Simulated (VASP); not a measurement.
# YSb (I4/mmm) in VASP: notebook

Runs on YSb. Level: r2SCAN. Tasks: single point.

Everything below comes from runs of VASP 6.6.1. Logs are shortened: lines on timing, memory, paths and dates and some standing lists are left out, and cuts for length are marked.

## Step 1: The cell of the first run

The structure is tetragonal, space group I4/mmm (No. 139). The conventional cell has a = 4.596 Å, b = 4.596 Å, c = 6.035 Å, α = 90.00°, β = 90.00°, γ = 90.00°. Y (site symmetry 4/mmm) has 6 Sb at 3.02 to 3.25 Å within 4.0 Å. Within 4.0 Å of Sb (site symmetry 4/mmm) lie 6 Y at 3.02 to 3.25 Å.

## Step 2: Single point, r2SCAN (strain +0.050 along x and y, -0.025 along z)

Contents of POSCAR:

```
YSb
1.0
    0.0000000000      3.2497500000      3.0176250000
    3.2497500000      0.0000000000      3.0176250000
    3.2497500000      3.2497500000      0.0000000000
Y Sb
1 1
Direct
    0.5000000000      0.5000000000      0.5000000000
    0.0000000000      0.0000000000      0.0000000000
```

Contents of INCAR.step1:

```
PREC = Accurate
ENCUT = 520
ISMEAR = 0
SIGMA = 0.15
LREAL = F
LASPH = T
NELM = 100
NBANDS = 15
GGA = PE
ALGO = Normal
EDIFF = 1E-4
LWAVE = T
LCHARG = F
```

Contents of INCAR.step2:

```
PREC = Accurate
ENCUT = 520
EDIFF = 1E-6
ISMEAR = 0
SIGMA = 0.15
LREAL = F
LASPH = T
NELM = 100
ALGO = Normal
ISIF = 2
LWAVE = F
LCHARG = F
METAGGA = R2SCAN
LMIXTAU = T
NBANDS = 15
ISTART = 1
```

Contents of KPOINTS:

```
Automatic mesh
0
Gamma
  14 14 14
```

Potentials or basis: VASP PAW PBE potentials, release 64 (Y_sv, Sb).

Launch:

```sh
$ cat potpaw_PBE.64/Y_sv/POTCAR potpaw_PBE.64/Sb/POTCAR > POTCAR
$ cp INCAR.step1 INCAR
$ mpirun -np 1 vasp_std > vasp.out
$ cp INCAR.step2 INCAR
$ mpirun -np 1 vasp_std > vasp.out
```

OUTCAR:

```text
PREC = Accurate
   ENCUT = 520
   EDIFF = 1E-6
   ISMEAR = 0
   LREAL = F
   LASPH = T
   NELM = 100
   ISIF = 2
   METAGGA = R2SCAN
   ISTART = 1

 ion  position               nearest neighbor table
   1  0.500  0.500  0.500-   2 3.02   2 3.02   2 3.25   2 3.25   2 3.25   2 3.25
   2  0.000  0.000  0.000-   1 3.02   1 3.02   1 3.25   1 3.25   1 3.25   1 3.25

  LATTYP: Found a body centered tetragonal cell.
 ALAT       =     4.5958405243
 C/A-ratio  =     1.3131983079

  Lattice vectors:

 A1 = (   0.0000000000,  -3.2497500000,  -3.0176250000)
 A2 = (   0.0000000000,   3.2497500000,  -3.0176250000)
 A3 = (   3.2497500000,   0.0000000000,   3.0176250000)

Analysis of symmetry for initial positions (statically):
=====================================================================
 Subroutine PRICEL returns:
 Original cell was already a primitive cell.

 Routine SETGRP: Setting up the symmetry group for a
 body centered tetragonal supercell.

 Subroutine GETGRP returns: Found 16 space group operations
 (whereof 16 operations were pure point group operations)
 out of a pool of 16 trial point group operations.

The static configuration has the point symmetry D_4h.

Analysis of symmetry for dynamics (positions and initial velocities):
=====================================================================
 Subroutine PRICEL returns:
 Original cell was already a primitive cell.

 Routine SETGRP: Setting up the symmetry group for a
 body centered tetragonal supercell.

 Subroutine GETGRP returns: Found 16 space group operations
 (whereof 16 operations were pure point group operations)
 out of a pool of 16 trial point group operations.

The dynamic configuration has the point symmetry D_4h.

 Subroutine INISYM returns: Found 16 space group operations
 (whereof 16 operations are pure point group operations),
 and found     1 'primitive' translations

----------------------------------------------------------------------------------------

                                     Primitive cell

  volume of cell :      63.7375

  direct lattice vectors                    reciprocal lattice vectors
     0.000000000  3.249750000  3.017625000    -0.153857989  0.153857989  0.165693219
     3.249750000  0.000000000  3.017625000     0.153857989 -0.153857989  0.165693219
     3.249750000  3.249750000  0.000000000     0.153857989  0.153857989 -0.165693219

  length of vectors
     4.434741898  4.434741898  4.595840524     0.273493701  0.273493701  0.273493701

  position of ions in fractional coordinates (direct lattice)
     0.500000000  0.500000000  0.500000000
     0.000000000  0.000000000  0.000000000

  ion indices of the primitive-cell ions
   primitive index   ion index
                 1           1
                 2           2

----------------------------------------------------------------------------------------

 KPOINTS: Automatic mesh

Automatic generation of k-mesh.
 Grid dimensions read from file:
 generate k-points for:   14   14   14

 Generating k-lattice:

  Cartesian coordinates                     Fractional coordinates (reciprocal lattice)
    -0.010989856  0.010989856  0.011835230     0.071428571  0.000000000  0.000000000
     0.010989856 -0.010989856  0.011835230     0.000000000  0.071428571  0.000000000
     0.010989856  0.010989856 -0.011835230     0.000000000  0.000000000  0.071428571

  Length of vectors
     0.019535264  0.019535264  0.019535264

  Shift w.r.t. Gamma in fractional coordinates (k-lattice)
     0.000000000  0.000000000  0.000000000

 Subroutine IBZKPT returns following result:
 ===========================================

 Found    244 irreducible k-points:

 Following reciprocal coordinates:
            Coordinates               Weight
  0.000000  0.000000  0.000000      1.000000
  0.071429  0.000000  0.000000      8.000000
  0.142857 -0.000000  0.000000      8.000000
  0.214286  0.000000  0.000000      8.000000
  0.285714  0.000000  0.000000      8.000000
  0.357143  0.000000  0.000000      8.000000
[... 16 lines left out ...]
  0.214286  0.142857  0.000000      8.000000
  0.285714  0.142857  0.000000      8.000000
 [... further k-points ...]
   k-points           NKPTS =    244   k-points in BZ     NKDIM =    244   number of bands    NBANDS=     15
   number of dos      NEDOS =    301   number of ions     NIONS =      2
   total plane-waves  NPLWV =  46656
   dimension x,y,z NGX =    36 NGY =   36 NGZ =   36
   dimension x,y,z NGXF=    72 NGYF=   72 NGZF=   72
   ions per type =               1   1
   NGX,Y,Z   is equivalent  to a cutoff of  13.50, 13.50, 13.02 a.u.
   NGXF,Y,Z  is equivalent  to a cutoff of  26.99, 26.99, 26.04 a.u.
 SYSTEM =  unknown system
   PREC   = accura    normal or accurate (medium, high low for compatibility)
   ISTART =      1    job   : 0-new  1-cont  2-samecut
   ICHARG =      0    charge: 1-file 2-atom 10-const
   ISPIN  =      1    spin polarized calculation?
   LNONCOLLINEAR =      F non collinear calculations
   LSORBIT =      F    spin-orbit coupling
   LASPH  =      T    aspherical Exc in radial PAW
   ENCUT  =  520.0 eV  38.22 Ry    6.18 a.u.   8.25  8.25  8.55*2*pi/ulx,y,z
   NELM   =    100;   NELMIN=  2; NELMDL=  0     # of ELM steps
   EDIFF  = 0.1E-05   stopping-criterion for ELM
   LREAL  =      F    real-space projection
   EDIFFG = 0.1E-04   stopping-criterion for IOM
   NSW    =      0    number of steps for IOM
   IBRION =     -1    ionic relax: 0-MD 1-quasi-New 2-CG
   NFREE  =      0    steps in history (QN), initial steepest desc. (CG)
   ISIF   =      2    stress and relaxation
   ISYM   =      2    0-nonsym 1-usesym 2-fastsym
   POTIM  = 0.5000    time-step for ionic-motion
   TEBEG  =    0.0;   TEEND  =   0.0 temperature during run
   PSTRESS=    0.0 pullay stress
   NELECT =      16.0000    total number of electrons
   NUPDOWN=      -1.0000    fix difference up-down
   EMIN   =  10.00;   EMAX   =-10.00  energy-range for DOS
   EFERMI =   0.00;   METHOD = LEGACY
   ISMEAR =     0;   SIGMA  =   0.15  broadening in eV -4-tet -1-fermi 0-gaus
   EFERMI_NEDOS =   21; number of points for ismear=-14 and -15
   IALGO  =     38    algorithm
   IMIX   =      4    mixing-type and parameters
     AMIX     =   0.40;   BMIX     =  1.00
     AMIX_MAG =   1.60;   BMIX_MAG =  1.00
  volume/ion in A,a.u.               =      31.87       215.06
  Fermi-wavevector in a.u.,A,eV,Ry     =   1.032721  1.951560 14.510792  1.066513
  Thomas-Fermi vector in A             =   2.166933
   LORBIT       =      0    0 simple, 1 ext, 2 COOP (PROOUT), +10 PAW based schemes
   METAGGA = R2SCAN    functional components
   LHFCALC =     F    Hartree Fock is set to
   AEXX    =    0.0000 exact exchange contribution
   IVDW    =     0    specifies the selected vdW correction
   LEPSILON=     F    determine dielectric tensor
   LRPA    =     F    only Hartree local field effects (RPA)
 non-spin polarized calculation
 Gauss-broadening in eV      SIGMA  =   0.15
  energy-cutoff  :      520.00
  volume of cell :       63.74
 maximum number of plane-waves:      1734
 NGX is ok and might be reduce to    36
   NGX = 17   NGY = 17   NGZ = 17

 number of electron      16.0000001 magnetization

 Free energy of the ion-electron system (eV)
  ---------------------------------------------------
  ext. energy  EPLUGINS =         0.00000000
  ---------------------------------------------------
  free energy    TOTEN  =       -48.67060695 eV

  energy without entropy =      -48.66847783  energy(sigma->0) =      -48.66954239

 E-fermi :   4.7042     XC(G=0):  -9.8122

 val. band max:        4.6980145550   @ k =   0.5000   0.4286   0.0000
 cond. band min:       4.7120191666   @ k =   0.3571   0.3571   0.0000
 fundamental gap:      0.0140046116
 Fermi energy:         4.7042029251

 k-point     1 :       0.0000    0.0000    0.0000
  band No.  band energies     occupation
      1     -40.1651      2.00000
      2     -19.4523      2.00000
      3     -19.4523      2.00000
      4     -19.4161      2.00000
      5      -5.4491      2.00000
      6       5.0665      0.00064
      7       5.0665      0.00064
      8       5.1593      0.00002
      9       5.7435      0.00000
     10       5.7435      0.00000
     11       6.1598      0.00000
     12       6.2154      0.00000
     13       6.2783      0.00000
     14       8.8552      0.00000
     15      11.7254      0.00000

 k-point     2 :       0.0714    0.0000    0.0000
  band No.  band energies     occupation
      1     -40.1649      2.00000
      2     -19.4545      2.00000
      3     -19.4527      2.00000
      4     -19.4175      2.00000
      5      -5.3990      2.00000
      6       4.5367      1.88572
      7       4.6943      1.07458
      8       4.7896      0.42099
      9       5.8676      0.00000
     10       5.9749      0.00000
     11       6.2827      0.00000
     12       6.5461      0.00000
     13       6.7141      0.00000
     14       9.1838      0.00000
     15      11.8600      0.00000

 k-point     3 :       0.1429   -0.0000    0.0000
  band No.  band energies     occupation
      1     -40.1644      2.00000
      2     -19.4617      2.00000
      3     -19.4540      2.00000
      4     -19.4204      2.00000
      5      -5.2529      2.00000
      6       3.6282      2.00000
      7       4.1412      2.00000
      8       4.2289      1.99999
      9       6.0607      0.00000
     10       6.2167      0.00000
     11       6.3986      0.00000
     12       7.3122      0.00000
     13       7.5189      0.00000
     14       9.9496      0.00000
     15      12.1330      0.00000
[... 343 lines left out ...]
 k-point    23 :       0.2143    0.1429    0.0000
  band No.  band energies     occupation
      1     -40.1635      2.00000
      2     -19.4644      2.00000
      3     -19.4607      2.00000
      4     -19.4326      2.00000
      5      -4.9664      2.00000
      6       2.5558      2.00000
      7       3.7829      2.00000
      8       3.8563      2.00000
      9       5.6986      0.00000
     10       6.4722      0.00000
     11       7.1115      0.00000
     12       7.6400      0.00000
     13       7.8168      0.00000
     14      11.9637      0.00000
     15      12.6068      0.00000

 k-point    24 :       0.2857    0.1429    0.0000
  band No.  band energies     occupation
      1     -40.1627      2.00000
      2     -19.4771      2.00000
      3     -19.4632      2.00000
      4     -19.4339      2.00000
      5      -4.7348      2.00000
      6       1.9640      2.00000
      7       3.3242      2.00000
      8       3.5181      2.00000
      9       5.8161      0.00000
     10       6.7759      0.00000
     11       7.3034      0.00000
     12       8.1970      0.00000
     13       8.5735      0.00000
     14      11.4759      0.00000
     15      12.7476      0.00000

 [... further k-points ...]
[... 5 lines left out ...]
  --------------------------------------------------------------------------------------
  -------------------------------------------------------------------------------------
  Total       -2.2005779     -2.2005779      1.1856752      0.0000000      0.0000000     -0.0000000
  in kB      -55.3161771    -55.3161771     29.8044532      0.0000000      0.0000000     -0.0000000
  external PRESSURE =     -26.9426337 kB  Pullay stress =       0.0000000 kB

 VOLUME and BASIS-vectors are now :
 -----------------------------------------------------------------------------
  energy-cutoff  :      520.00
  volume of cell :       63.74
      direct lattice vectors                 reciprocal lattice vectors
     0.000000000  3.249750000  3.017625000    -0.153857989  0.153857989  0.165693219
     3.249750000  0.000000000  3.017625000     0.153857989 -0.153857989  0.165693219
     3.249750000  3.249750000  0.000000000     0.153857989  0.153857989 -0.165693219

 POSITION                                       TOTAL-FORCE (eV/Angst)
 -----------------------------------------------------------------------------------
      3.24975      3.24975      3.01762         0.000000      0.000000      0.000000
      0.00000      0.00000      0.00000        -0.000000     -0.000000      0.000000
 -----------------------------------------------------------------------------------
    total drift:                                0.000000      0.000000      0.000000

  FREE ENERGIE OF THE ION-ELECTRON SYSTEM (eV)
  ---------------------------------------------------
  free  energy   TOTEN  =       -48.6706069492 eV

  energy  without entropy=      -48.6684778348  energy(sigma->0) =      -48.66954239
```

It took 29 min on 1 thread of Intel Xeon 8259CL, shared host; peak memory 0.44 GiB.

What came out:

| Quantity | Value |
| --- | --- |
| Free energy | -48.6706 eV |
| Pressure | -2.7 GPa |
| Band gap on the k mesh | zero (bands 8 and 9 overlap by 0.69 eV) |

Stress tensor (GPa, compression positive):
```
-5.53  0.00  0.00
 0.00 -5.53  0.00
 0.00  0.00  2.98
```

Levels at points of the mesh, in eV from the Fermi level:
```
           k point  band 5  band 6  band 7  band 8  band 9  band 10  band 11  band 12
(0.00, 0.00, 0.00)  -10.15    0.36    0.36    0.46    1.04     1.04     1.46     1.51
(0.50, 0.00, 0.00)   -8.81   -4.26   -1.98   -1.95    2.80     2.99     3.18     3.41
(0.50, 0.50, 0.00)   -8.97   -2.88   -1.31   -1.31   -0.24     2.48     2.79     3.46
(0.50, 0.00, 0.50)   -9.11   -3.22   -0.98   -0.83   -0.23     2.21     2.97     3.35
```

Caveat: the cell differs from its parent crystal (strain +0.050 along x and y, -0.025 along z); the stress differs along the axes, from -6 to 3 GPa; the PAW data sets were made with another functional, which shifts forces and pressure a little; spin-orbit coupling is left out, which moves the levels of the heavy elements.

[end of part 1 of 2]

The gap in the log of VASP goes by the Fermi energy; the results here count the filled bands.